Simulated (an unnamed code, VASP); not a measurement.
# MnSi (Brownleeite) in two plane-wave programs, part 2 of 3

One calculation is typed for both programs; each brings its own data sets and cutoff. How far apart do they land?  The cell comes out of the VASP series on this material, whose earlier steps may have relaxed, scaled or displaced it; both programs get it as it stands.

VASP 6.6.1 and the unnamed code.

So far. Step 2 (unnamed code: single point, PBEsol, DFT+U): The run ends at a pressure of 1.64 GPa, with forces up to 0.014 eV/Å.

In doubt: warnings of the run leave room for a lower electronic state (step 5), so energies may not be the lowest and differences between runs may mislead.

## Step 3: VASP: single point, PBEsol, DFT+U

Level of this step: PBEsol, DFT+U (Mn d 4 eV), spin-polarised from a ferromagnetic start; plane waves and PAW (Mn_pv, Si) (VASP).

The same cell, functional, mesh and smearing now go to VASP, with its own data sets and cutoff.

Lines of VASP's logs that name or quote its potential files are left out.

INCAR

```
SYSTEM = MnSi
PREC = Accurate
ENCUT = 400
EDIFF = 1E-06
NELM = 100
ISMEAR = -5
SIGMA = 0.05
LREAL = .FALSE.
ALGO = Normal
GGA = PS
NBANDS = 67
ISPIN = 2
MAGMOM = 3.744 3.744 3.744 3.744 -0.168 -0.168 -0.168 -0.168
LDAU = .TRUE.
LDAUTYPE = 2
LDAUL = 2 -1
LDAUU = 4 0
LDAUJ = 0 0
LDAUPRINT = 1
LASPH = .TRUE.
LMAXMIX = 4
LORBIT = 11
LWAVE = .FALSE.
LCHARG = .FALSE.
KPAR = 4
NEDOS = 2001
```

POSCAR

```
MnSi
1.0
    4.8489903737      0.0000000000      0.0000000000
    0.0000000000      4.8489903737      0.0000000000
    0.0000000000      0.0000000000      4.8489903737
Mn Si
4 4
Direct
    0.1448307266      0.1448307266      0.1448307266
    0.3551692734      0.8551692734      0.6448307266
    0.6448307266      0.3551692734      0.8551692734
    0.8551692734      0.6448307266      0.3551692734
    0.8450871908      0.8450871908      0.8450871908
    0.6549128092      0.1549128092      0.3450871908
    0.3450871908      0.6549128092      0.1549128092
    0.1549128092      0.3450871908      0.6549128092
```

KPOINTS

```
Automatic mesh
0
Gamma
8 8 8
0 0 0
```

Potentials, in the order of the species: Mn_pv and Si (PBE family, release 64).

Started as:

```console
$ mpirun -np 4 vasp_std
```

Numbers of over 12 decimals in the logs are rounded to 6 here.

The program printed:

```text
[banner, memory and clock lines left out]
running    4 mpi-ranks, on    1 nodes
 distrk:  each k-point on    1 cores,    4 groups
 distr:  one band on    1 cores,    1 groups

 POSCAR found type information on POSCAR MnSi
 POSCAR found :  2 types and       8 ions
|                                                                             |
|               ----> ADVICE to this user running VASP <----                  |
|                                                                             |
|     You enforced a specific xc type in the INCAR file but a different       |
|     [... a line on the potential file left out ...]
|     I HOPE YOU KNOW WHAT YOU ARE DOING!                                     |
|                                                                             |

 LDA part: xc-table for (Slater+PW92), standard interpolation
 POSCAR, INCAR and KPOINTS ok, starting setup
 FFT: planning ... GRIDC
 FFT: planning ... GRID_SOFT
 FFT: planning ... GRID
 WAVECAR not read
 entering main loop
       N       E                     dE             d eps       ncg     rms          rms(c)
DAV:   1     0.678905551069E+03    0.67891E+03   -0.28743E+04 12212   0.958E+02
DAV:   2    -0.344294982344E+01   -0.68235E+03   -0.63409E+03 12068   0.318E+02
DAV:   3    -0.534833273229E+02   -0.50040E+02   -0.47847E+02 13215   0.984E+01
DAV:   4    -0.544941594545E+02   -0.10108E+01   -0.10045E+01 13728   0.136E+01
DAV:   5    -0.545077468305E+02   -0.13587E-01   -0.13581E-01 13512   0.169E+00    0.284E+01
DAV:   6    -0.559252998256E+02   -0.14176E+01   -0.36035E+01 13253   0.514E+01    0.337E+01
DAV:   7    -0.507260547606E+02    0.51992E+01   -0.11902E+01 13402   0.285E+01    0.109E+01
DAV:   8    -0.510623051510E+02   -0.33625E+00   -0.66456E-01 14136   0.353E+00    0.643E+00
DAV:   9    -0.510664588514E+02   -0.41537E-02   -0.25608E-01 14802   0.319E+00    0.467E+00
DAV:  10    -0.511274829518E+02   -0.61024E-01   -0.86477E-02 13276   0.168E+00    0.275E+00
DAV:  11    -0.511534502013E+02   -0.25967E-01   -0.29437E-02 14214   0.110E+00    0.553E-01
DAV:  12    -0.511545938723E+02   -0.11437E-02   -0.73103E-03 13298   0.343E-01    0.267E-01
DAV:  13    -0.511547163319E+02   -0.12246E-03   -0.34609E-04 13745   0.860E-02    0.126E-01
DAV:  14    -0.511546791207E+02    0.37211E-04   -0.11847E-04 13130   0.615E-02    0.799E-02
DAV:  15    -0.511546762562E+02    0.28645E-05   -0.23976E-05 13493   0.229E-02    0.283E-02
DAV:  16    -0.511546874212E+02   -0.11165E-04   -0.68374E-06 12274   0.127E-02    0.182E-02
DAV:  17    -0.511546990365E+02   -0.11615E-04   -0.13928E-06  7266   0.560E-03    0.110E-02
DAV:  18    -0.511547064071E+02   -0.73705E-05   -0.92654E-07  7727   0.378E-03    0.262E-03
DAV:  19    -0.511547088208E+02   -0.24137E-05   -0.20439E-07  6610   0.171E-03    0.168E-03
DAV:  20    -0.511547084970E+02    0.32381E-06   -0.27933E-08  6489   0.784E-04
   1 F= -.51154708E+02 E0= -.51154708E+02  d E =0.000000E+00  mag=    13.5539
|                                                                             |
|           W    W    AA    RRRRR   N    N  II  N    N   GGGG   !!!           |
|           W    W   A  A   R    R  NN   N  II  NN   N  G    G  !!!           |
|           W    W  A    A  R    R  N N  N  II  N N  N  G       !!!           |
|           W WW W  AAAAAA  RRRRR   N  N N  II  N  N N  G  GGG   !            |
|           WW  WW  A    A  R   R   N   NN  II  N   NN  G    G                |
|           W    W  A    A  R    R  N    N  II  N    N   GGGG   !!!           |
|                                                                             |
|     Tetrahedron method does not include variations of the Fermi             |
|     occupations, so forces and stress will be inaccurate. We suggest        |
|     using a different smearing scheme ISMEAR = 1 or 2 for metals in         |
|     relaxations.                                                            |
|                                                                             |
```

Hardware: 4 MPI ranks of AMD EPYC 7R13 (Zen 3), shared host.

Parts of OUTCAR (step 3):

```text
ion  position               nearest neighbor table
   1  0.145  0.145  0.145-   5 2.52   6 2.57   7 2.57   8 2.57   7 2.66   8 2.66   6 2.66   3 2.98
                             4 2.98   2 2.98   2 2.98   4 2.98   3 2.98
   2  0.355  0.855  0.645-   6 2.52   5 2.57   7 2.57   8 2.57   7 2.66   8 2.66   5 2.66   1 2.98
                             1 2.98   3 2.98   3 2.98   4 2.98   4 2.98
   3  0.645  0.355  0.855-   7 2.52   6 2.57   5 2.57   8 2.57   8 2.66   6 2.66   5 2.66   1 2.98
                             4 2.98   2 2.98   2 2.98   4 2.98   1 2.98
   4  0.855  0.645  0.355-   8 2.52   6 2.57   7 2.57   5 2.57   6 2.66   5 2.66   7 2.66   1 2.98
                             3 2.98   2 2.98   1 2.98   2 2.98   3 2.98
   5  0.845  0.845  0.845-   1 2.52   2 2.57   3 2.57   4 2.57   3 2.66   4 2.66   2 2.66   6 3.00
                             7 3.00   8 3.00   6 3.00   8 3.00   7 3.00
   6  0.655  0.155  0.345-   2 2.52   1 2.57   3 2.57   4 2.57   3 2.66   4 2.66   1 2.66   8 3.00
                             5 3.00   5 3.00   7 3.00   7 3.00   8 3.00
   7  0.345  0.655  0.155-   3 2.52   2 2.57   1 2.57   4 2.57   4 2.66   2 2.66   1 2.66   8 3.00
                             5 3.00   8 3.00   6 3.00   6 3.00   5 3.00
   8  0.155  0.345  0.655-   4 2.52   2 2.57   3 2.57   1 2.57   2 2.66   1 2.66   3 2.66   7 3.00
                             5 3.00   7 3.00   5 3.00   6 3.00   6 3.00

  LATTYP: Found a simple cubic cell.
 ALAT       =     4.8489903737

 Subroutine GETGRP returns: Found 12 space group operations
 (whereof  3 operations were pure point group operations)

The static configuration has the point symmetry C_3 .
 The point group associated with its full space group is T   .

 Found     45 irreducible k-points:

   k-points           NKPTS =     45   k-points in BZ     NKDIM =     45   number of bands    NBANDS=     67

   dimension x,y,z NGX =    32 NGY =   32 NGZ =   32
   dimension x,y,z NGXF=    64 NGYF=   64 NGZF=   64

   ENCUT  =  400.0 eV  29.40 Ry    5.42 a.u.   7.91  7.91  7.91*2*pi/ulx,y,z

   NELECT =      68.0000    total number of electrons

 k-points in reciprocal lattice and weights: Automatic mesh
   0.00000000  0.00000000  0.00000000       0.002
   0.12500000  0.00000000  0.00000000       0.012
   0.25000000  0.00000000  0.00000000       0.012
   0.37500000  0.00000000  0.00000000       0.012
   0.50000000  0.00000000  0.00000000       0.006
   0.12500000  0.12500000  0.00000000       0.023
   0.25000000  0.12500000  0.00000000       0.023
  -0.12500000  0.25000000  0.00000000       0.023
   0.37500000  0.12500000  0.00000000       0.023
[...]
0.50000000  0.50000000  0.37500000       0.012
   0.50000000  0.50000000  0.50000000       0.002

atom =   1  type =  1  l = 2

 onsite density matrix

spin component  1

  0.8826 -0.0100 -0.0026 -0.0100 -0.0001
 -0.0100  0.8826  0.0014 -0.0100 -0.0022
 -0.0026  0.0014  0.8730  0.0012 -0.0000
 -0.0100 -0.0100  0.0012  0.8826  0.0023
 -0.0001 -0.0022 -0.0000  0.0023  0.8730

spin component  2

  0.1255  0.0054 -0.0053  0.0054  0.0108
  0.0054  0.1255 -0.0067  0.0054 -0.0100
 -0.0053 -0.0067  0.1441  0.0120 -0.0000
  0.0054  0.0054  0.0120  0.1255 -0.0008
  0.0108 -0.0100 -0.0000 -0.0008  0.1441

 occupancies and eigenvectors

[...]
o =  0.1511  v =  0.0000  0.0000  0.0000  0.0000  0.0000 -0.1819 -0.1688 -0.8994 -0.3507  0.0808      0.0000  0.0000  0.0000  0.0000  0.0000  0.0000  0.0000  0.0000  0.0000  0.0000
  o =  0.1511  v =  0.0000  0.0000  0.0000  0.0000  0.0000  0.2999 -0.3075 -0.0808 -0.0076 -0.8994      0.0000  0.0000  0.0000  0.0000  0.0000  0.0000  0.0000  0.0000  0.0000  0.0000
  o =  0.8625  v =  0.5774  0.5774 -0.0000 -0.5774  0.0000  0.0000  0.0000  0.0000  0.0000  0.0000      0.0000  0.0000  0.0000  0.0000  0.0000  0.0000  0.0000  0.0000  0.0000  0.0000
  o =  0.8725  v =  0.0099 -0.1152 -0.1121 -0.1053  0.9813  0.0000  0.0000  0.0000  0.0000  0.0000      0.0000  0.0000  0.0000  0.0000  0.0000  0.0000  0.0000  0.0000  0.0000  0.0000
  o =  0.8725  v = -0.1273  0.0550  0.9813 -0.0722  0.1121  0.0000  0.0000  0.0000  0.0000  0.0000      0.0000  0.0000  0.0000  0.0000  0.0000  0.0000  0.0000  0.0000  0.0000  0.0000
  o =  0.8931  v =  0.1621 -0.7652  0.0369 -0.6031 -0.1519  0.0000  0.0000  0.0000  0.0000  0.0000      0.0000  0.0000  0.0000  0.0000  0.0000  0.0000  0.0000  0.0000  0.0000  0.0000
  o =  0.8931  v = -0.7900  0.2546 -0.1519 -0.5354 -0.0369  0.0000  0.0000  0.0000  0.0000  0.0000      0.0000  0.0000  0.0000  0.0000  0.0000  0.0000  0.0000  0.0000  0.0000  0.0000

 average (electrostatic) potential at core
       1 -65.4704       2 -65.4704       3 -65.4704       4 -65.4704       5 -80.1906
       6 -80.1906       7 -80.1906       8 -80.1906

 E-fermi :   9.1836

 spin component 1
 k-point     1 :       0.0000    0.0000    0.0000
  band No.  band energies     occupation
    ...
     36       6.1039      1.00000
     37       6.7095      1.00000
     38       6.7095      1.00000
     39       6.7095      1.00000
     40       9.5817      0.50903
     41       9.5817     -0.26895
     42       9.5817      0.00000
     43      10.3894      0.00000
     44      10.3894      0.00000
     45      10.9760      0.00000
    ...

 k-point     2 :       0.1250    0.0000    0.0000
  band No.  band energies     occupation
    ...
     37       6.6799      1.00000
     38       6.6935      1.00000
     39       7.3617      1.00000
     40       8.9214      0.98631
     41       9.2208      0.76562
     42       9.7566     -0.01275
     43       9.8099      0.00000
     44      10.6353      0.00000
     45      11.1417      0.00000
     46      11.2357      0.00000
    ...

 k-point     3 :       0.2500    0.0000    0.0000
  band No.  band energies     occupation
    ...
     37       6.5966      1.00000
     38       6.6904      1.00000
     39       8.2743      1.00000
     40       8.4781      1.00000
     41       8.7131      1.00188
     42       9.0249      0.49062
     43       9.5121      0.00000
     44      10.9813      0.00000
     45      11.4480      0.00000
     46      11.4956      0.00000
    ...

 k-point     4 :       0.3750    0.0000    0.0000
  band No.  band energies     occupation
    ...
     38       6.6589      1.00000
     39       8.0608      1.00000
     40       8.3700      1.00000
     41       8.4321      1.00000
     42       8.4634      1.26303
     43      10.3422      0.00000
     44      11.3385      0.00000
     45      11.7769      0.00000
     46      11.7867      0.00000
     47      12.4842      0.00000
    ...

 k-point     5 :       0.5000    0.0000    0.0000
  band No.  band energies     occupation
    ...
     38       6.5553      1.00000
     39       8.0833      1.00000
     40       8.0833      1.00000
     41       8.2972      1.00000
     42       8.2972      1.06451
     43      11.3681      0.00000
     44      11.3681      0.00000
     45      11.8249      0.00000
     46      11.8249      0.00000
     47      12.3152      0.00000
    ...

 k-point     6 :       0.1250    0.1250    0.0000
  band No.  band energies     occupation
    ...
     37       6.6571      1.00000
     38       7.2273      1.00000
     39       7.3304      1.00000
     40       8.6010      1.00615
     41       9.0060      0.99929
     42       9.7551     -0.01307
     43       9.9018      0.00000
     44      10.1940      0.00000
     45      11.2435      0.00000
     46      11.3789      0.00000
    ...

  Total       -0.1832121     -0.1832121     -0.1832121      0.0000000      0.0000000      0.0000000
  in kB       -2.5746064     -2.5746064     -2.5746064      0.0000000      0.0000000      0.0000000
  external PRESSURE =      -2.5746064 kB  Pullay stress =       0.0000000 kB

  energy-cutoff  :      400.00
  volume of cell :      114.01
      direct lattice vectors                 reciprocal lattice vectors
     4.848990374  0.000000000  0.000000000     0.206228498  0.000000000  0.000000000
     0.000000000  4.848990374  0.000000000     0.000000000  0.206228498  0.000000000
     0.000000000  0.000000000  4.848990374     0.000000000  0.000000000  0.206228498

 POSITION                                       TOTAL-FORCE (eV/Angst)
 -----------------------------------------------------------------------------------
      0.70228      0.70228      0.70228        -0.007486     -0.007486     -0.007486
      1.72221      4.14671      3.12678         0.007486      0.007486     -0.007486
      3.12678      1.72221      4.14671        -0.007486      0.007486      0.007486
      4.14671      3.12678      1.72221         0.007486     -0.007486      0.007486
      4.09782      4.09782      4.09782        -0.008509     -0.008509     -0.008509
      3.17567      0.75117      1.67332         0.008509      0.008509     -0.008509
      1.67332      3.17567      0.75117        -0.008509      0.008509      0.008509
      0.75117      1.67332      3.17567         0.008509     -0.008509      0.008509
 -----------------------------------------------------------------------------------
    total drift:                               -0.000001     -0.000001      0.000000

  FREE ENERGIE OF THE ION-ELECTRON SYSTEM (eV)
  ---------------------------------------------------
  free  energy   TOTEN  =       -51.1547084970 eV

  energy  without entropy=      -51.1547084970  energy(sigma->0) =      -51.15470850

 total charge
# of ion       s       p       d       tot
------------------------------------------
    1        0.298   6.291   5.033  11.621
    2        0.298   6.291   5.033  11.621
    3        0.298   6.291   5.033  11.621
    4        0.298   6.291   5.033  11.621
    5        0.792   0.820   0.000   1.611
    6        0.792   0.820   0.000   1.611
    7        0.792   0.820   0.000   1.611
    8        0.792   0.820   0.000   1.611
--------------------------------------------------
tot          4.357  28.441  20.133  52.930

 magnetization (x)
# of ion       s       p       d       tot
------------------------------------------
    1        0.006   0.002   3.722   3.729
    2        0.006   0.002   3.722   3.729
    3        0.006   0.002   3.722   3.729
    4        0.006   0.002   3.722   3.729
    5       -0.022  -0.150   0.000  -0.172
    6       -0.022  -0.150   0.000  -0.172
    7       -0.022  -0.150   0.000  -0.172
    8       -0.022  -0.150   0.000  -0.172
--------------------------------------------------
tot         -0.064  -0.593  14.887  14.230

[... 6 further parts left out ...]
```

A U on the itinerant d states of such a compound is hard to justify; it moves the bands at the Fermi level and favours large moments. With tetrahedra the forces and stress of a metal are not exact derivatives of the energy.

## Step 4: Side by side

Known differences besides the PAW data sets themselves: U acts on the PAW sphere in VASP and on atomic orbitals in the unnamed code, so only states and trends compare; the data sets hold 76 valence electrons in the unnamed code (default PAW (the set named soft_2) files) and 68 in VASP; the cutoff is 420 eV in the unnamed code and 400 eV in VASP; the unnamed code makes its cores anew for this functional, VASP keeps those of its PBE data sets; site moments are counted in spheres of each program's own size. Total energies have different zeros and are not compared.

The two programs side by side:

```tsv
quantity	unnamed code	VASP	difference
pressure (GPa)	1.64	-0.26	+1.89
total moment (μB)	13.61	13.55	+0.06
moment on Mn1 (μB)	3.64	3.73	-0.09
moment on Mn2 (μB)	3.64	3.73	-0.09
moment on Mn3 (μB)	3.64	3.73	-0.09
moment on Mn4 (μB)	3.64	3.73	-0.09
moment on Si5 (μB)	-0.22	-0.17	-0.05
moment on Si6 (μB)	-0.22	-0.17	-0.05
moment on Si7 (μB)	-0.22	-0.17	-0.05
moment on Si8 (μB)	-0.22	-0.17	-0.05
```

At this near-relaxed geometry the largest component of a force difference is 5 meV/Å.

## Step 5: unnamed code: single point, PBEsol, DFT+U

A single point gives forces, pressure and levels at one fixed geometry, so differences don't come from the geometry; what else differs is listed under the comparison. The cell compared in this pair holds 111.73 Å³, against 114.01 Å³ for the pair before.

The cell is a member of a volume series, scaled by 0.98 from a relaxed one, so a pressure remains.

input.yaml

```yaml
crystal:
  lattice:
    - [4.8164458336, 0.0, 0.0]
    - [0.0, 4.8164458336, 0.0]
    - [0.0, 0.0, 4.8164458336]
  atoms:
    - { symbol: Mn, position: [0.1448307266, 0.1448307266, 0.1448307266], spin: 3.744 }
    - { symbol: Mn, position: [0.3551692734, 0.8551692734, 0.6448307266], spin: 3.744 }
    - { symbol: Mn, position: [0.6448307266, 0.3551692734, 0.8551692734], spin: 3.744 }
    - { symbol: Mn, position: [0.8551692734, 0.6448307266, 0.3551692734], spin: 3.744 }
    - { symbol: Si, position: [0.8450871908, 0.8450871908, 0.8450871908], spin: -0.168 }
    - { symbol: Si, position: [0.6549128092, 0.1549128092, 0.3450871908], spin: -0.168 }
    - { symbol: Si, position: [0.3450871908, 0.6549128092, 0.1549128092], spin: -0.168 }
    - { symbol: Si, position: [0.1549128092, 0.3450871908, 0.6549128092], spin: -0.168 }
hamiltonian:
  xc: pbesol
  pseudopotentials: { kind: paw }
  hubbard: { sites: [{ species: Mn, l: d, u_eff: 4.0 }] }
magnetization:
  spin_polarized: true
kpoints:
  mp_grid: { grid: [6, 6, 6] }
scf:
  occupations: { method: gaussian, width: 0.05 }
  n_extra_bands: 15
output:
  forces: true
  stress: true
  eigenvalues: true
```

Started as:

```console
$ dft run input.yaml --threads 4 --pin off --max-ram 9216MiB --backend cpu --events-out ev --progress --plain --runs-dir out
```

The program printed:

```text
[...]
k-point 1 ↑: bands = [... 34 lower, 9.1652, 9.5438, 9.5686, 9.7664, 10.1398, 10.2380, 10.8778, 10.8983, ... 11 higher]
  k-point 2 ↑: bands = [... 34 lower, 9.2726, 9.3871, 9.4644, 9.7100, 9.9238, 10.1343, 10.7478, 10.8765, ... 11 higher]
  k-point 23 ↓: bands = [... 34 lower, 15.1706, 15.1706, 15.3337, 15.3337, 15.3337, 15.3337, 16.2122, 16.2122, ... 11 higher]
Occupation matrices written to <dir>
[key lines of the parts left out:]
SCF converged after 13 iterations
Magnetization: 13.5221 μB (44.7610 up, 31.2390 down)
Free energy (F): -17951.575539 eV
Fermi energy:    13.514275 eV
P = ⅓ Tr σ = 3.4074 GPa (34.074 kbar)
```

The job ended after 13 s (4 threads of Arm Neoverse V2, shared host; peak memory 0.6 GiB; 48 s of CPU time).

The run ends at a pressure of 3.41 GPa, with forces up to 0.0094 eV/Å.

[end of part 2 of 3]

[Lines on the potential files, build, host, timing and source positions are cut from VASP's logs without a mark.]

[Logs are printed without paths, hosts, clocks, repeated set-up lines and the standing remarks that a program may print on its own settings, such as how far it seeks lower states.]

[Hosts, paths, dates, database ids (printed as entryN), source tags and the programs' standing remarks are cut or masked in the printed files.]
